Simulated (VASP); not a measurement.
# SnH4N2F2 (C2/m) in VASP: single point with r2SCAN

Aim: the single point of SnH4N2F2 with r2SCAN.

All numbers are computed with VASP 6.6.1; they aren't measurements. Logs are shortened: lines on timing, memory, paths and dates and some standing lists are left out, and cuts for length are marked.

### Step 1. The cell of the first run

Symmetry: C2/m, No. 12, monoclinic system. The conventional cell has a = 10.729 Å, b = 3.260 Å, c = 5.058 Å, α = 90.00°, β = 105.71°, γ = 90.00°. Within 2.7 Å of Sn (site symmetry 2/m) lie 2 F at 2.01 Å and 4 N at 2.14 Å and 4 H at 2.70 Å. Within 2.5 Å of F (site symmetry m) lie 3 H at 1.91 to 2.28 Å and 1 Sn at 2.01 Å. N (site symmetry m) has 2 H at 1.02 to 1.03 Å within 1.4 Å. Within 1.4 Å of H (site symmetry m) lie 1 N at 1.03 Å. H (site symmetry m) has 1 N at 1.02 Å within 1.4 Å.

### Step 2. Single point, r2SCAN

POSCAR

```
SnH4N2F2
1.0
    0.0000000000      3.2596100000      0.0000000000
    5.3644510000     -1.6298050000      0.0000000000
    1.3697320000      0.0000000000     -4.8687550000
Sn F N H
1 2 2 4
Direct
    0.0000000000      0.0000000000      0.0000000000
    0.8812000000      0.7624000000      0.7537000000
    0.1188000000      0.2376000000      0.2463000000
    0.6067000000      0.2134000000      0.7706000000
    0.3933000000      0.7866000000      0.2294000000
    0.6100000000      0.2200000000      0.5660000000
    0.3900000000      0.7800000000      0.4340000000
    0.7010000000      0.4020000000      0.7762000000
    0.2990000000      0.5980000000      0.2238000000
```

INCAR.step1

```
SYSTEM = SnH4N2F2
ALGO     = Normal         ! electronic algorithm
EDIFF    = 1E-4           ! SCF threshold, eV
ENCUT    = 520            ! plane-wave cutoff, eV
GGA      = PE             ! functional
ISMEAR   = -1             ! smearing method
LASPH    = .True.         ! aspherical terms in the spheres
LCHARG   = .False.        ! write CHGCAR
LREAL    = .False.        ! projectors in reciprocal space
LWAVE    = .True.         ! write WAVECAR
NBANDS   = 31             ! bands
NELM     = 100            ! most SCF steps
PREC     = Accurate       ! precision mode
SIGMA    = 0.0308         ! smearing width, eV
```

INCAR.step2

```
SYSTEM = SnH4N2F2
ALGO     = Normal         ! electronic algorithm
EDIFF    = 1E-6           ! SCF threshold, eV
ENCUT    = 520            ! plane-wave cutoff, eV
ISIF     = 2              ! what is computed and relaxed
ISMEAR   = -1             ! smearing method
ISTART   = 1            
LASPH    = .True.         ! aspherical terms in the spheres
LCHARG   = .True.         ! write CHGCAR
LELF     = .True.         ! ELF
LMIXTAU  = .True.       
LREAL    = .False.        ! projectors in reciprocal space
LVHAR    = .True.       
LWAVE    = .False.        ! write WAVECAR
METAGGA  = R2SCAN         ! meta-GGA
NBANDS   = 31             ! bands
NELM     = 100            ! most SCF steps
PREC     = Accurate       ! precision mode
SIGMA    = 0.0308         ! smearing width, eV
```

KPOINTS

```
k-points
0
Gamma
  6 6 4
  0 0 0
```

Potentials or basis: VASP PAW PBE potentials, release 64 (Sn_d, F, N, H).

Started as:

```sh
cat potpaw_PBE.64/Sn_d/POTCAR potpaw_PBE.64/F/POTCAR potpaw_PBE.64/N/POTCAR potpaw_PBE.64/H/POTCAR > POTCAR
cp INCAR.step1 INCAR
mpirun -np 1 vasp_std > vasp.out
cp INCAR.step2 INCAR
mpirun -np 1 vasp_std > vasp.out
```

OUTCAR:

```text
SYSTEM = SnH4N2F2
   EDIFF = 1E-6
   ENCUT = 520
   ISIF = 2
   ISMEAR = -1
   ISTART = 1
   LASPH = .True.
   LREAL = .False.
   METAGGA = R2SCAN
   NELM = 100
   PREC = Accurate

 ion  position               nearest neighbor table
   1  0.000  0.000  0.000-   2 2.01   3 2.01   4 2.14   5 2.14   4 2.14   5 2.14
   2  0.881  0.762  0.754-   1 2.01
   3  0.119  0.238  0.246-   1 2.01
   4  0.607  0.213  0.771-   8 1.02   6 1.03   1 2.14   1 2.14
   5  0.393  0.787  0.229-   9 1.02   7 1.03   1 2.14   1 2.14
   6  0.610  0.220  0.566-   4 1.03
   7  0.390  0.780  0.434-   5 1.03
   8  0.701  0.402  0.776-   4 1.02
   9  0.299  0.598  0.224-   5 1.02

  LATTYP: Found a base centered monoclinic cell.
 ALAT       =    10.7289020000
 B/A-ratio  =     0.3038158052
 C/A-ratio  =     0.4714145467
 COS(beta)  =    -0.2708178862

  Lattice vectors:

 A1 = (  -5.3644510000,  -1.6298050000,   0.0000000000)
 A2 = (  -5.3644510000,   1.6298050000,   0.0000000000)
 A3 = (   1.3697320000,   0.0000000000,  -4.8687550000)

Analysis of symmetry for initial positions (statically):
=====================================================================
 Subroutine PRICEL returns:
 Original cell was already a primitive cell.

 Routine SETGRP: Setting up the symmetry group for a
 base centered monoclinic supercell.

 Subroutine GETGRP returns: Found  4 space group operations
 (whereof  4 operations were pure point group operations)
 out of a pool of  4 trial point group operations.

The static configuration has the point symmetry C_2h.

Analysis of symmetry for dynamics (positions and initial velocities):
=====================================================================
 Subroutine PRICEL returns:
 Original cell was already a primitive cell.

 Routine SETGRP: Setting up the symmetry group for a
 base centered monoclinic supercell.

 Subroutine GETGRP returns: Found  4 space group operations
 (whereof  4 operations were pure point group operations)
 out of a pool of  4 trial point group operations.

The dynamic configuration has the point symmetry C_2h.

 Subroutine INISYM returns: Found  4 space group operations
 (whereof  4 operations are pure point group operations),
 and found     1 'primitive' translations

----------------------------------------------------------------------------------------

                                     Primitive cell

  volume of cell :      85.1351

  direct lattice vectors                    reciprocal lattice vectors
     0.000000000  3.259610000  0.000000000     0.093206183  0.306785168  0.026221794
     5.364451000 -1.629805000  0.000000000     0.186412365  0.000000000  0.052443588
     1.369732000  0.000000000 -4.868755000     0.000000000  0.000000000 -0.205391317

  length of vectors
     3.259610000  5.606567477  5.057760473     0.321701902  0.193648909  0.205391317

  position of ions in fractional coordinates (direct lattice)
     0.000000000  0.000000000  0.000000000
     0.881200000  0.762400000  0.753700000
     0.118800000  0.237600000  0.246300000
     0.606700000  0.213400000  0.770600000
     0.393300000  0.786600000  0.229400000
     0.610000000  0.220000000  0.566000000
     0.390000000  0.780000000  0.434000000
     0.701000000  0.402000000  0.776200000
     0.299000000  0.598000000  0.223800000

  ion indices of the primitive-cell ions
   primitive index   ion index
                 1           1
                 2           2
                 3           3
                 4           4
                 5           5
                 6           6
                 7           7
                 8           8
                 9           9

----------------------------------------------------------------------------------------

 KPOINTS: k-points

Automatic generation of k-mesh.
 Grid dimensions read from file:
 generate k-points for:    6    6    4

 Generating k-lattice:

  Cartesian coordinates                     Fractional coordinates (reciprocal lattice)
     0.015534364  0.051130861  0.004370299     0.166666667  0.000000000  0.000000000
     0.031068728  0.000000000  0.008740598     0.000000000  0.166666667  0.000000000
     0.000000000  0.000000000 -0.051347829     0.000000000  0.000000000  0.250000000

  Length of vectors
     0.053616984  0.032274818  0.051347829

  Shift w.r.t. Gamma in fractional coordinates (k-lattice)
     0.000000000  0.000000000  0.000000000

 Subroutine IBZKPT returns following result:
 ===========================================

 Found     47 irreducible k-points:

 Following reciprocal coordinates:
            Coordinates               Weight
  0.000000  0.000000  0.000000      1.000000
  0.166667  0.000000 -0.000000      4.000000
  0.333333  0.000000 -0.000000      4.000000
  0.500000  0.000000  0.000000      2.000000
  0.000000  0.166667  0.000000      2.000000
  0.166667  0.166667 -0.000000      4.000000
[... 16 lines left out ...]
  0.500000  0.166667  0.250000      4.000000
 -0.333333  0.166667  0.250000      4.000000
 [... further k-points ...]
   k-points           NKPTS =     47   k-points in BZ     NKDIM =     47   number of bands    NBANDS=     31
   number of dos      NEDOS =    301   number of ions     NIONS =      9
   total plane-waves  NPLWV =  40320
   dimension x,y,z NGX =    24 NGY =   42 NGZ =   40
   dimension x,y,z NGXF=    48 NGYF=   84 NGZF=   80
   ions per type =               1   2   2   4
   NGX,Y,Z   is equivalent  to a cutoff of  12.24, 12.45, 13.15 a.u.
   NGXF,Y,Z  is equivalent  to a cutoff of  24.48, 24.91, 26.30 a.u.
 SYSTEM =  SnH4N2F2
   PREC   = accura    normal or accurate (medium, high low for compatibility)
   ISTART =      1    job   : 0-new  1-cont  2-samecut
   ICHARG =      0    charge: 1-file 2-atom 10-const
   ISPIN  =      1    spin polarized calculation?
   LNONCOLLINEAR =      F non collinear calculations
   LSORBIT =      F    spin-orbit coupling
   LASPH  =      T    aspherical Exc in radial PAW
   ENCUT  =  520.0 eV  38.22 Ry    6.18 a.u.   6.06 10.42  9.40*2*pi/ulx,y,z
   NELM   =    100;   NELMIN=  2; NELMDL=  0     # of ELM steps
   EDIFF  = 0.1E-05   stopping-criterion for ELM
   LREAL  =      F    real-space projection
   EDIFFG = 0.1E-04   stopping-criterion for IOM
   NSW    =      0    number of steps for IOM
   IBRION =     -1    ionic relax: 0-MD 1-quasi-New 2-CG
   NFREE  =      0    steps in history (QN), initial steepest desc. (CG)
   ISIF   =      2    stress and relaxation
   ISYM   =      2    0-nonsym 1-usesym 2-fastsym
   POTIM  = 0.5000    time-step for ionic-motion
   TEBEG  =    0.0;   TEEND  =   0.0 temperature during run
   PSTRESS=    0.0 pullay stress
   NELECT =      42.0000    total number of electrons
   NUPDOWN=      -1.0000    fix difference up-down
   EMIN   =  10.00;   EMAX   =-10.00  energy-range for DOS
   EFERMI =   0.00;   METHOD = LEGACY
   ISMEAR =    -1;   SIGMA  =   0.03  broadening in eV -4-tet -1-fermi 0-gaus
   EFERMI_NEDOS =   21; number of points for ismear=-14 and -15
   IALGO  =     38    algorithm
   IMIX   =      4    mixing-type and parameters
     AMIX     =   0.40;   BMIX     =  1.00
     AMIX_MAG =   1.60;   BMIX_MAG =  1.00
  volume/ion in A,a.u.               =       9.46        63.84
  Fermi-wavevector in a.u.,A,eV,Ry     =   1.293565  2.444484 22.766776  1.673311
  Thomas-Fermi vector in A             =   2.425203
   LORBIT       =      0    0 simple, 1 ext, 2 COOP (PROOUT), +10 PAW based schemes
   METAGGA = R2SCAN    functional components
   LHFCALC =     F    Hartree Fock is set to
   AEXX    =    0.0000 exact exchange contribution
   IVDW    =     0    specifies the selected vdW correction
   LEPSILON=     F    determine dielectric tensor
   LRPA    =     F    only Hartree local field effects (RPA)
 non-spin polarized calculation
  energy-cutoff  :      520.00
  volume of cell :       85.14
 maximum number of plane-waves:      2307
   NGX = 13   NGY = 21   NGZ = 19

 number of electron      41.9999981 magnetization

 Free energy of the ion-electron system (eV)
  ---------------------------------------------------
  ext. energy  EPLUGINS =         0.00000000
  ---------------------------------------------------
  free energy    TOTEN  =       -72.70273828 eV

  energy without entropy =      -72.70273828  energy(sigma->0) =      -72.70273828

 E-fermi :   1.7503     XC(G=0):  -9.8492

 val. band max:        0.9964124613   @ k =   0.0000   0.5000   0.0000
 cond. band min:       4.8871448771   @ k =   0.0000   0.0000   0.0000
 fundamental gap:      3.8907324157
 Fermi energy:         1.7503195451

 k-point     1 :       0.0000    0.0000    0.0000
  band No.  band energies     occupation
      1     -22.4713      2.00000
      2     -21.8289      2.00000
      3     -19.5464      2.00000
      4     -19.4737      2.00000
      5     -19.3846      2.00000
      6     -19.3453      2.00000
[... 23 lines left out ...]
     30      14.2003      0.00000
     31      14.3657      0.00000

 k-point     2 :       0.1667    0.0000   -0.0000
  band No.  band energies     occupation
      1     -22.4544      2.00000
      2     -21.8172      2.00000
      3     -19.5892      2.00000
      4     -19.4549      2.00000
      5     -19.3801      2.00000
      6     -19.3654      2.00000
[... 23 lines left out ...]
     30      14.2075      0.00000
     31      14.4276      0.00000

 k-point     3 :       0.3333    0.0000   -0.0000
  band No.  band energies     occupation
      1     -22.4201      2.00000
      2     -21.7934      2.00000
      3     -19.7977      2.00000
      4     -19.4055      2.00000
      5     -19.3714      2.00000
      6     -19.3166      2.00000
[... 703 lines left out ...]
     30      13.7457      0.00000
     31      14.1047      0.00000

 k-point    24 :      -0.3333    0.1667    0.2500
  band No.  band energies     occupation
      1     -22.4038      2.00000
      2     -21.8143      2.00000
      3     -19.7983      2.00000
      4     -19.4059      2.00000
      5     -19.3706      2.00000
      6     -19.3167      2.00000
[... 23 lines left out ...]
     30      13.9651      0.00000
     31      14.1257      0.00000

 [... further k-points ...]
[... 5 lines left out ...]
  --------------------------------------------------------------------------------------
  -------------------------------------------------------------------------------------
  Total        1.2222837      0.8548395     -0.1879502      0.0000000      0.0000000     -0.1820221
  in kB       23.0024325     16.0874174     -3.5370765      0.0000000      0.0000000     -3.4255153
  external PRESSURE =      11.8509245 kB  Pullay stress =       0.0000000 kB

 VOLUME and BASIS-vectors are now :
 -----------------------------------------------------------------------------
  energy-cutoff  :      520.00
  volume of cell :       85.14
      direct lattice vectors                 reciprocal lattice vectors
     0.000000000  3.259610000  0.000000000     0.093206183  0.306785168  0.026221794
     5.364451000 -1.629805000  0.000000000     0.186412365  0.000000000  0.052443588
     1.369732000  0.000000000 -4.868755000     0.000000000  0.000000000 -0.205391317

 POSITION                                       TOTAL-FORCE (eV/Angst)
 -----------------------------------------------------------------------------------
      0.00000      0.00000      0.00000         0.000000      0.000000      0.000000
      5.12222      1.62981     -3.66958        -0.221527     -0.000000      0.075982
      1.61196      0.00000     -1.19917         0.221527      0.000000     -0.075982
      2.20029      1.62981     -3.75186         0.097825     -0.000000      0.474586
      4.53389     -0.00000     -1.11689        -0.097825      0.000000     -0.474586
      1.95545      1.62980     -2.75572        -0.146900      0.000000     -0.210714
      4.77874      0.00000     -2.11304         0.146900     -0.000000      0.210714
      3.21970      1.62980     -3.77913         0.297711      0.000000     -0.145872
      3.51449      0.00000     -1.08963        -0.297711      0.000000      0.145872
 -----------------------------------------------------------------------------------
    total drift:                               -0.000000     -0.000000      0.000000

  FREE ENERGIE OF THE ION-ELECTRON SYSTEM (eV)
  ---------------------------------------------------
  free  energy   TOTEN  =       -72.7027382777 eV

  energy  without entropy=      -72.7027382777  energy(sigma->0) =      -72.70273828
```

Wall time 14 min (1 thread of AMD EPYC 7R13, shared host); peak memory 0.25 GiB.

What came out:

| Item | Value |
| --- | --- |
| Free energy | -72.7027 eV |
| Pressure | 1.2 GPa |
| Largest force | 0.485 eV/Å |
| Band gap on the k mesh | 3.89 eV, indirect (least direct gap 3.94 eV) |

Forces in eV/Å, atoms in the order of the input:
```
Sn   0.000  0.000  0.000
F   -0.222  0.000  0.076
F    0.222  0.000 -0.076
N    0.098  0.000  0.475
N   -0.098  0.000 -0.475
H   -0.147  0.000 -0.211
H    0.147  0.000  0.211
H    0.298  0.000 -0.146
H   -0.298  0.000  0.146
```

Stress tensor (GPa, compression positive):
```
 2.30  0.00 -0.34
 0.00  1.61  0.00
-0.34  0.00 -0.35
```

Caveat: the PAW data sets were made with another functional, which shifts forces and pressure a little; spin-orbit coupling is left out, which moves the levels of the heavy elements. r2SCAN opens gaps a little over a GGA but as a rule still falls short of measured ones.
